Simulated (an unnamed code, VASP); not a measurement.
**C (amorphous carbon) in two plane-wave programs**

One calculation is typed for both programs; each brings its own data sets. How far apart do they land? Of the first pair: The structure shown is the start of the unnamed-code relaxation below; VASP solves that cell, so the two are compared at the walk's first step.

Main program and level: unnamed code; plane waves, with VASP 6.6.1 beside it; PBE.

## 1. Starting point

The cell holds 160 atoms: 160 C. Cell: a = 12.341 Å, b = 12.341 Å, c = 12.341 Å, α = 90.0°, β = 90.0°, γ = 90.0°. As first built, before any earlier steps moved the atoms or strained the cell (in the runner's words): 160 atoms (160 C) placed at random at 1.7 g/cm^3, melted at 6000 K for 10 ps at fixed volume with the LCBOP (Los and Fasolino, Phys. Rev. B 68, 024107 (2003)). Quenched from 4800 K to 100 K at 500 K/ps and fixed volume, held 5 ps.

## 2. The unnamed code: relaxation, PBE

The unnamed code runs on its default PAW (the set named soft_2) files.

The two programs are compared at the cell with which this relaxation starts, whose forces are those of its first step.

Contents of input.yaml:

```yaml
crystal:
  lattice:
    - [12.3406, 0.0, 0.0]
    - [0.0, 12.3406, 0.0]
    - [0.0, 0.0, 12.3406]
  atoms:
    - { symbol: C, position: [0.27621, 0.77974, 0.66626] }
    - { symbol: C, position: [0.73202, 0.86912, 0.03234] }
    - { symbol: C, position: [0.73884, 0.92068, 0.74209] }
    - { symbol: C, position: [0.63849, 0.97168, 0.703] }
    - { symbol: C, position: [0.88883, 0.06891, 0.4711] }
    - { symbol: C, position: [0.17582, 0.19577, 0.2608] }
    - { symbol: C, position: [0.46558, 0.36906, 0.72683] }
    - { symbol: C, position: [0.84934, 0.18331, 0.02436] }
    - { symbol: C, position: [0.35699, 0.52464, 0.02419] }
    - { symbol: C, position: [0.50807, 0.61506, 0.81477] }
    - { symbol: C, position: [0.60466, 0.15386, 0.64236] }
    - { symbol: C, position: [0.76718, 0.1659, 0.10228] }
    - { symbol: C, position: [0.7395, 0.83052, 0.92067] }
    - { symbol: C, position: [0.16726, 0.79431, 0.36136] }
    - { symbol: C, position: [0.56146, 0.2704, 0.4879] }
    - { symbol: C, position: [0.05582, 0.75769, 0.65591] }
    - { symbol: C, position: [0.93712, 0.2919, 0.85157] }
    - { symbol: C, position: [0.72099, 0.78263, 0.10966] }
    - { symbol: C, position: [0.89163, 0.71649, 0.29426] }
    - { symbol: C, position: [0.39831, 0.62813, 0.59915] }
    - { symbol: C, position: [0.35106, 0.40844, 0.00639] }
    - { symbol: C, position: [0.4277, 0.99944, 0.40063] }
    - { symbol: C, position: [0.40725, 0.4026, 0.44512] }
    - { symbol: C, position: [0.28456, 0.20434, 0.22442] }
    - { symbol: C, position: [0.42861, 0.69309, 0.78429] }
    - { symbol: C, position: [0.75753, 0.55264, 0.17576] }
    - { symbol: C, position: [0.33604, 0.44055, 0.5352] }
    - { symbol: C, position: [0.08661, 0.26968, 0.60162] }
    - { symbol: C, position: [0.09551, 0.80975, 0.97007] }
    - { symbol: C, position: [0.56776, 0.13586, 0.75757] }
[... 124 atom lines left out ...]
    - { symbol: C, position: [0.36152, 0.72555, 0.28507] }
    - { symbol: C, position: [0.32494, 0.21997, 0.75712] }
    - { symbol: C, position: [0.29595, 0.35435, 0.60719] }
    - { symbol: C, position: [0.1035, 0.26679, 0.20136] }
    - { symbol: C, position: [0.36876, 0.30578, 0.68446] }
    - { symbol: C, position: [0.67639, 0.89504, 0.46783] }
kpoints:
  mp_grid: { grid: [1, 1, 1] }
hamiltonian:
  xc: pbe
scf:
  occupations: { method: gaussian, width: 0.05 }
output:
  forces: true
relax:
  f_tol: 0.05
  max_steps: 120
```

The run is started by

```console
$ dft run input.yaml --threads 4 --pin off --max-ram 8192MiB --backend cpu --events-out ev --progress --plain --runs-dir out
```

Numbers of over 12 decimals in the logs are rounded to 6 here.

The program printed:

```text
Engine: dft, x86_64-unknown-linux-gnu
Pseudopotentials: kind: paw
Pseudopotential: C, paw, valence charge 4, recommended cutoff 420 eV (normal), C.paw
Functional definition: PBE
  parameter kappa = 0.804
  parameter beta = 0.066725
  exchange = pbe_x(kappa = kappa, mu = beta*pi^2/3)
  correlation = pbe_c(beta = beta)
Crystal: 160 atoms, lattice volume = 1879.355 Å³
Basis set: ecut = 420 eV, 36785 PW (Γ), exchange–correlation on 180×180×180 points (8 copies of the dense FFT grid, shifted against one another)
Bands: 480, of which v1, the nominal top of the filled ones, is band 320 counted from 1 (319 counted from 0)
Symmetry: 1 space group operations
Space group: P1 (ITA 1), of the structure as read, at distance tolerance 1.2e-4 Å
k-points: 1
Non-local potential: C, projectors of the file, l = 0: 2, l = 1: 2, l = 2: 1
PAW form: soft (Blöchl's): semilocal exchange-correlation on the pseudo side does not see the compensation charge
PAW one-centre angular grid: C, 110 points (default); XC on 64 Gauss nodes
Initial density: superposition of atomic densities (neutral atoms: chi_scale 0, normalization atom), corrected by the library's trained network
Initial wavefunctions: pseudopotential atomic-orbital guess
Functional: x = pbe(κ = 0.804, μ = 0.219515), c = pbe(β = 0.066725)
SCF iter   1: F=—  HF=-39992.210405 eV  |F-HF|=—  |Δ(HF+E_count)|=         —  Δρ=1.38e-2  dr2=1.08e1  ethr=1.77e-3  ⟨swp⟩=6.0  Hψ=2117  notcnv=0  defer=99
preconditioner: auto → LDOS  [metal: Δε(μ)=0.029 eV  Ē_g=13.266 eV  σ=0.050 eV  W_gap=0.32  n_scr=388 (ndim 8)  ℏωp=21.7 eV  f_vac=0.179  D(μ)=58.48/eV (n_scr^D=436)  β→1.0]
SCF iter   2: F=—  HF=-39991.380664 eV  |F-HF|=—  |Δ(HF+E_count)|=   8.30e-1  Δρ=6.37e-3  dr2=1.42e0  ethr=1.69e-3  ⟨swp⟩=2.0  Hψ=560  notcnv=0  defer=149
SCF iter   3: F=—  HF=-39991.260580 eV  |F-HF|=—  |Δ(HF+E_count)|=   1.20e-1  Δρ=2.23e-3  dr2=1.69e-1  ethr=2.22e-4  ⟨swp⟩=2.0  Hψ=575  notcnv=0  defer=149
SCF iter   4: F=—  HF=-39991.247304 eV  |F-HF|=—  |Δ(HF+E_count)|=   1.33e-2  Δρ=9.21e-4  dr2=2.83e-2  ethr=2.64e-5  ⟨swp⟩=2.0  Hψ=619  notcnv=0  defer=149
SCF iter   5: F=—  HF=-39991.249012 eV  |F-HF|=—  |Δ(HF+E_count)|=   1.71e-3  Δρ=4.47e-4  dr2=6.97e-3  ethr=4.42e-6  ⟨swp⟩=2.0  Hψ=770  notcnv=0  defer=149
SCF iter   6: F=—  HF=-39991.248594 eV  |F-HF|=—  |Δ(HF+E_count)|=   4.19e-4  Δρ=2.17e-4  dr2=1.47e-3  ethr=1.09e-6  ⟨swp⟩=2.0  Hψ=415  notcnv=0  defer=149
SCF iter   7: F=—  HF=-39991.248511 eV  |F-HF|=—  |Δ(HF+E_count)|=   8.32e-5  Δρ=1.11e-4  dr2=3.39e-4  ethr=2.30e-7  ⟨swp⟩=2.0  Hψ=598  notcnv=0  defer=149
SCF iter   8: F=—  HF=-39991.248494 eV  |F-HF|=—  |Δ(HF+E_count)|=   1.68e-5  Δρ=5.47e-5  dr2=8.93e-5  ethr=5.29e-8  ⟨swp⟩=2.0  Hψ=618  notcnv=0  defer=149
SCF iter   9: F=-39991.248472 eV  HF=-39991.248491 eV  |F-HF|=1.94e-5  |Δ(HF+E_count)|=   2.72e-6  Δρ=2.88e-5  dr2=2.55e-5  ethr=9.77e-9  ⟨swp⟩=3.0  Hψ=1096  notcnv=0
SCF 1 converged in 9 iterations: F = -39991.248472 eV  dr2 = 2.55e-5
  greatest PAW one-centre occupation: 0.688 electrons in one spin orbital (limit 2), on the C atom at site 43 (counted from 0), in its partial waves of l = 0
relax step   1: F+E_penalty+E_count = -39991.24847177 eV  Δ(F+E_penalty+E_count) = +0.000e0 eV  max|allowed force component| = 5.487e0 eV/Å  Δτ_max = 0.0000 Å  (9 SCF iters, dr2 threshold 6.25e-5 eV, accepted)
Initial density: handed on by an earlier stage of this run
Initial wavefunctions: those handed on with the density
iter 1 solved again at ethr=1.30e-3 eV; its pass at ethr=3.10e-3 eV (dr2=8.29e0 eV) is discarded
SCF iter   1: F=—  HF=-40003.583981 eV  |F-HF|=—  |Δ(HF+E_count)|=         —  Δρ=2.17e-2  dr2=8.38e0  ethr=1.30e-3  ⟨swp⟩=1.0  Hψ=1627  notcnv=0  defer=149
preconditioner: auto → LDOS  [metal: Δε(μ)=0.019 eV  Ē_g=13.352 eV  σ=0.050 eV  W_gap=0.21  n_scr=388 (ndim 8)  ℏωp=21.7 eV  f_vac=0.179  D(μ)=58.11/eV (n_scr^D=436)  β→1.0]
SCF iter   2: F=—  HF=-40002.412846 eV  |F-HF|=—  |Δ(HF+E_count)|=    1.17e0  Δρ=9.44e-3  dr2=2.40e0  ethr=1.30e-3  ⟨swp⟩=3.0  Hψ=634  notcnv=0  defer=149
SCF iter   3: F=—  HF=-40001.928651 eV  |F-HF|=—  |Δ(HF+E_count)|=   4.84e-1  Δρ=2.42e-3  dr2=1.74e-1  ethr=3.75e-4  ⟨swp⟩=3.0  Hψ=605  notcnv=0  defer=149
SCF iter   4: F=—  HF=-40001.910934 eV  |F-HF|=—  |Δ(HF+E_count)|=   1.77e-2  Δρ=1.14e-3  dr2=4.46e-2  ethr=2.72e-5  ⟨swp⟩=2.0  Hψ=623  notcnv=0  defer=149
SCF iter   5: F=—  HF=-40001.911303 eV  |F-HF|=—  |Δ(HF+E_count)|=   3.70e-4  Δρ=5.55e-4  dr2=1.12e-2  ethr=6.97e-6  ⟨swp⟩=2.0  Hψ=481  notcnv=0  defer=149
SCF iter   6: F=—  HF=-40001.910599 eV  |F-HF|=—  |Δ(HF+E_count)|=   7.04e-4  Δρ=3.11e-4  dr2=3.44e-3  ethr=1.75e-6  ⟨swp⟩=2.0  Hψ=616  notcnv=0  defer=149
SCF iter   7: F=—  HF=-40001.910363 eV  |F-HF|=—  |Δ(HF+E_count)|=   2.36e-4  Δρ=1.62e-4  dr2=9.24e-4  ethr=5.37e-7  ⟨swp⟩=2.0  Hψ=598  notcnv=0  defer=149
[...]
- { symbol: C, position: [0.457149, 0.643255, 0.274481] }
    - { symbol: C, position: [-0.011274, 0.229213, 0.429906] }
    - { symbol: C, position: [0.786193, 0.044367, 0.438545] }
    - { symbol: C, position: [0.190174, 0.283326, 0.592181] }
    - { symbol: C, position: [0.286401, 0.278179, 0.145678] }
    - { symbol: C, position: [0.768179, 0.389093, 0.146491] }
    - { symbol: C, position: [0.351620, 0.084120, 0.373813] }
    - { symbol: C, position: [0.352333, 0.715924, 0.946579] }
    - { symbol: C, position: [0.771250, 0.472200, 0.239726] }
    - { symbol: C, position: [0.372829, 0.175888, 0.303651] }
    - { symbol: C, position: [0.488858, 0.548935, 0.070907] }
    - { symbol: C, position: [0.993594, 0.074063, 0.770849] }
    - { symbol: C, position: [0.795647, 0.456519, 0.368418] }
    - { symbol: C, position: [0.723610, 0.725114, 0.923184] }
    - { symbol: C, position: [0.989393, 0.568740, 0.544540] }
    - { symbol: C, position: [0.850887, 0.688495, 0.648499] }
    - { symbol: C, position: [0.520991, 0.951907, 0.382402] }
    - { symbol: C, position: [0.658998, 0.246750, 0.240757] }
    - { symbol: C, position: [0.969263, 0.324376, 0.374286] }
    - { symbol: C, position: [0.603732, 0.226685, 0.835152] }
    - { symbol: C, position: [0.731198, 0.011918, 0.231737] }
    - { symbol: C, position: [0.551996, 0.369539, 0.657651] }
    - { symbol: C, position: [0.025425, 0.448104, 0.240133] }
    - { symbol: C, position: [0.701453, 0.012396, 0.517275] }
[...]
- { symbol: C, position: [0.966042, 0.664937, 0.613491] }
    - { symbol: C, position: [0.154959, 0.133110, 0.361040] }
    - { symbol: C, position: [0.369806, 0.715369, 0.285364] }
    - { symbol: C, position: [0.338491, 0.208286, 0.768625] }
    - { symbol: C, position: [0.294675, 0.332322, 0.604718] }
    - { symbol: C, position: [0.106104, 0.271854, 0.211368] }
    - { symbol: C, position: [0.364761, 0.294778, 0.689106] }
    - { symbol: C, position: [0.687201, 0.898226, 0.471954] }
```

Elapsed: 2 min, on 4 threads of AMD EPYC 9R45 (Zen 5), shared host; peak memory 2.7 GiB.

## 3. VASP: single point, PBE, start cell, pair 1

The same cell, functional, mesh and smearing now go to VASP, with its own data sets.

Lines of VASP's logs that name or quote its potential files are left out.

Contents of INCAR:

```
SYSTEM = C
PREC = Accurate
ENCUT = 520
EDIFF = 1E-06
NELM = 120
ISMEAR = 0
SIGMA = 0.05
LREAL = Auto
ALGO = Normal
GGA = PE
NBANDS = 432
LORBIT = 11
LWAVE = .FALSE.
LCHARG = .FALSE.
ISIF = 2
LASPH = .TRUE.
GGA_COMPAT = .FALSE.
EFERMI = MIDGAP
```

Contents of POSCAR:

```
C
1.0
   12.3406000000      0.0000000000      0.0000000000
    0.0000000000     12.3406000000      0.0000000000
    0.0000000000      0.0000000000     12.3406000000
C
160
Direct
    0.2762102329      0.7797432864      0.6662560978
    0.7320227542      0.8691230572      0.0323404048
    0.7388376578      0.9206764663      0.7420870946
    0.6384940765      0.9716788487      0.7029966128
    0.8888303648      0.0689107499      0.4711035120
    0.1758180315      0.1957684391      0.2607976922
    0.4655770384      0.3690582306      0.7268285173
    0.8493428196      0.1833136152      0.0243586211
    0.3569923667      0.5246422378      0.0241884511
    0.5080709204      0.6150592354      0.8147739980
    0.6046626582      0.1538579972      0.6423593666
    0.7671831191      0.1658995511      0.1022802781
    0.7395021312      0.8305187754      0.9206683630
    0.1672609111      0.7943130804      0.3613600635
    0.5614637862      0.2704001426      0.4879017228
    0.0558238659      0.7576860120      0.6559081406
    0.9371181304      0.2918982870      0.8515712364
    0.7209860136      0.7826280732      0.1096624151
    0.8916260149      0.7164886634      0.2942563571
    0.3983112653      0.6281299126      0.5991523913
    0.3510607264      0.4084404324      0.0063935303
    0.4277020566      0.9994408700      0.4006288187
    0.4072492423      0.4025979288      0.4451161208
    0.2845566666      0.2043417662      0.2244218271
    0.4286096300      0.6930862357      0.7842892566
    0.7575320487      0.5526392558      0.1757613082
    0.3360371457      0.4405539439      0.5352008816
    0.0866084307      0.2696789459      0.6016239081
    0.0955139945      0.8097499311      0.9700662853
    0.5677600765      0.1358604930      0.7575725654
[... 124 atom lines left out ...]
    0.3615221302      0.7255481905      0.2850671766
    0.3249436818      0.2199730969      0.7571187787
    0.2959499538      0.3543506799      0.6071908983
    0.1035038815      0.2667860558      0.2013597394
    0.3687584072      0.3057792976      0.6844561853
    0.6763933682      0.8950375184      0.4678297652
```

Contents of KPOINTS:

```
Automatic mesh
0
Gamma
1 1 1
0 0 0
```

PAW data sets: C (PBE family, release 64).

The run is started by

```console
$ export OMP_NUM_THREADS=3
$ mpirun -np 1 vasp_gam
```

The program printed:

```text
[banner, memory and clock lines left out]
running    1 mpi-ranks, on    1 nodes
[...]
Offloading initialized ...    1 GPUs detected
[...]
LDA part: xc-table for (Slater+PW92), standard interpolation
 POSCAR, INCAR and KPOINTS ok, starting setup
[...]
entering main loop
       N       E                     dE             d eps       ncg     rms          rms(c)
DAV:   1     0.465598678641E+04    0.46560E+04   -0.35376E+05   872   0.142E+03
DAV:   2    -0.900314101708E+03   -0.55563E+04   -0.52594E+04  1120   0.327E+02
DAV:   3    -0.137307322892E+04   -0.47276E+03   -0.45825E+03  1008   0.965E+01
DAV:   4    -0.138948028748E+04   -0.16407E+02   -0.16223E+02  1096   0.190E+01
[...]
DAV:  23    -0.131706343072E+04    0.12510E-04   -0.11922E-05  1000   0.624E-03    0.618E-03
DAV:  24    -0.131706342835E+04    0.23686E-05   -0.33899E-06   696   0.326E-03    0.340E-03
DAV:  25    -0.131706342834E+04    0.84292E-08   -0.11788E-06   640   0.205E-03
   1 F= -.13170634E+04 E0= -.13170254E+04  d E =-.761216E-01
```

Hardware: 1 × NVIDIA H100 80GB HBM3 (shared with other runs) with 1 MPI rank × 3 threads of AMD EPYC 7R13 (Zen 3), shared host.

OUTCAR, selected parts (step 3):

```text
  FREE ENERGIE OF THE ION-ELECTRON SYSTEM (eV)
  ---------------------------------------------------
  free  energy   TOTEN  =     -1317.0634283421 eV

  energy  without entropy=    -1316.9873067170  energy(sigma->0) =    -1317.02536753
```

The gap is under twice the smearing width, so the edge states are partly filled and the run can't tell a small gap from a semimetal.

## 4. Differences

Known differences besides the potentials themselves: the cutoff is 420 eV in the unnamed code and 520 eV in VASP (PREC = Accurate, projectors in real space). Total energies have different zeros and are not compared.

Forces on 10 of the 160 atoms, those with the largest forces and the largest differences (eV/Å; atoms numbered as in POSCAR):

```csv
atom,"unnamed code x, y, z","VASP x, y, z"
C36,"2.500, -3.402, 2.971","2.520, -3.384, 2.971"
C48,"4.220, -2.447, -0.738","4.220, -2.441, -0.736"
C61,"-0.642, -4.490, 2.192","-0.651, -4.463, 2.192"
C62,"-0.856, 2.366, -2.542","-0.846, 2.342, -2.521"
C86,"2.146, 3.524, -2.344","2.123, 3.515, -2.336"
C100,"0.978, -2.035, -4.056","0.988, -2.036, -4.066"
C131,"-1.891, 0.471, 5.487","-1.892, 0.482, 5.479"
C148,"4.051, 1.071, 2.208","4.071, 1.089, 2.207"
C156,"-0.097, -1.684, 0.706","-0.094, -1.718, 0.691"
C158,"0.557, 0.663, -1.154","0.530, 0.671, -1.176"
```

The forces differ by 11 meV/Å r.m.s., which is 0.7 % of the r.m.s. force of 1.436 eV/Å (both taken over all components).

## 5. The unnamed code: relaxation, PBE

This run makes the geometry at which the two programs are then compared.

The structure compared here is the end of the unnamed-code relaxation.

This is the run of step 2 again, met here at its other cell.

## 6. VASP: single point, PBE, relaxed atoms in a fixed cell, pair 2

The same cell, functional, mesh and smearing now go to VASP, with its own data sets.

INCAR is that of step 3.

Contents of POSCAR:

```
C
1.0
   12.3406000000      0.0000000000      0.0000000000
    0.0000000000     12.3406000000      0.0000000000
    0.0000000000      0.0000000000     12.3406000000
C
160
Direct
    0.2561200000      0.7655200000      0.6720700000
    0.7333400000      0.8819000000      0.0319600000
    0.7306100000      0.9330000000      0.7327300000
    0.6361400000      0.9854300000      0.6991800000
    0.8923100000      0.0454600000      0.4743500000
    0.1770300000      0.2012300000      0.2750400000
    0.4543400000      0.3680100000      0.7290300000
    0.8430200000      0.1896500000      0.0073000000
    0.3991600000      0.5223700000      0.9928600000
    0.5028100000      0.6022300000      0.7960000000
    0.6121300000      0.1663600000      0.6457000000
    0.7797700000      0.1780700000      0.1049100000
    0.7342000000      0.8414300000      0.9225800000
    0.1751300000      0.7888100000      0.3405500000
    0.5564800000      0.2596500000      0.4803300000
    0.0500600000      0.7435700000      0.6391200000
    0.9744500000      0.2361000000      0.8844800000
    0.7354400000      0.7970400000      0.1047600000
    0.8897900000      0.7207700000      0.2666700000
    0.3783300000      0.6127400000      0.6010500000
    0.3647800000      0.4041100000      0.0089900000
    0.4209500000      0.9868200000      0.4122800000
    0.4064900000      0.4052600000      0.4475000000
    0.2850100000      0.2136900000      0.2434700000
    0.4205900000      0.6925800000      0.7720600000
    0.7531100000      0.5846300000      0.2108300000
    0.3299500000      0.4298000000      0.5271000000
    0.0984600000      0.2393500000      0.5876400000
    0.0940300000      0.8381300000      0.9430700000
    0.5760300000      0.1460300000      0.7612300000
[... 124 atom lines left out ...]
    0.3698100000      0.7153700000      0.2853600000
    0.3384900000      0.2082900000      0.7686300000
    0.2946700000      0.3323200000      0.6047200000
    0.1061000000      0.2718500000      0.2113700000
    0.3647600000      0.2947800000      0.6891100000
    0.6872000000      0.8982300000      0.4719500000
```

KPOINTS is that of step 3.

The program printed:

```text
[... set-up lines as in an earlier step ...]
 entering main loop
       N       E                     dE             d eps       ncg     rms          rms(c)
DAV:   1     0.469120086188E+04    0.46912E+04   -0.35533E+05   872   0.142E+03
DAV:   2    -0.919526754738E+03   -0.56107E+04   -0.53131E+04  1088   0.329E+02
DAV:   3    -0.140619677061E+04   -0.48667E+03   -0.47366E+03  1032   0.972E+01
DAV:   4    -0.142351311889E+04   -0.17316E+02   -0.17153E+02  1088   0.194E+01
[...]
DAV:  20    -0.134188364843E+04    0.24152E-04   -0.14755E-05   976   0.652E-03    0.571E-03
DAV:  21    -0.134188364582E+04    0.26188E-05   -0.25532E-06   744   0.308E-03    0.376E-03
DAV:  22    -0.134188364523E+04    0.58329E-06   -0.13999E-06   656   0.224E-03
   1 F= -.13418836E+04 E0= -.13418828E+04  d E =-.169767E-02
```

Parts of OUTCAR (step 6):

```text
  FREE ENERGIE OF THE ION-ELECTRON SYSTEM (eV)
  ---------------------------------------------------
  free  energy   TOTEN  =     -1341.8836452328 eV

  energy  without entropy=    -1341.8819475671  energy(sigma->0) =    -1341.88279640
```

The run ends at a pressure of -8.44 GPa, with forces up to 0.12 eV/Å.

## 7. Comparison

Compared:

```csv
quantity,unnamed code,VASP,difference
gap on the k mesh (eV),0.188,0.189,0.000
```

Forces on 7 of the 160 atoms, those with the largest forces and the largest differences (eV/Å; atoms numbered as in POSCAR):

```csv
atom,"unnamed code x, y, z","VASP x, y, z"
C17,"-0.007, 0.010, 0.001","-0.004, -0.003, -0.106"
C29,"-0.004, -0.007, -0.004","-0.020, -0.034, 0.065"
C61,"0.001, 0.005, 0.003","0.004, 0.077, -0.018"
C83,"-0.005, -0.004, -0.008","-0.063, 0.035, 0.068"
C110,"0.018, 0.006, -0.007","0.108, 0.035, 0.028"
C140,"-0.006, 0.006, -0.013","0.084, -0.005, -0.051"
C152,"-0.011, 0.002, 0.007","-0.038, -0.014, 0.087"
```

The forces differ by 19 meV/Å r.m.s., where the r.m.s. force is 0.005 eV/Å in the unnamed code and 0.020 eV/Å in VASP: the atoms lie near their places of rest in the unnamed code, so a percentage would say little (all taken over all components). A gap on the mesh is an upper bound, since the band edges may lie between its points.

## 8. Results

| Quantity | Value |
| --- | --- |
| r.m.s. force difference (single point, PBE, start cell, pair 1) | 0.74 % of the r.m.s. force |
| r.m.s. force difference (single point, PBE, relaxed atoms in a fixed cell, pair 2) | 19 meV/Å |

**Reading.** The r.m.s. force difference is 19 meV/Å (single point, PBE, relaxed atoms in a fixed cell, pair 2), beyond the 12 meV/Å picked in this series as the mark of a large difference. What causes the difference of the single point, PBE, relaxed atoms in a fixed cell, pair 2 pair stays open here. Such differences can come from data sets, numerical settings and the points named under the comparisons, not from the functional's error against experiment.

[Lines on the potential files, build, host, timing and source positions are cut from VASP's logs without a mark.]

[Logs are printed without paths, hosts, clocks, repeated set-up lines and the standing remarks that a program may print on its own settings, such as how far it seeks lower states.]

[Hosts, paths, dates, database ids (printed as entryN), source tags and the programs' standing remarks are cut or masked in the printed files.]

[VASP runs that did not converge can be left out without a line of their own.]
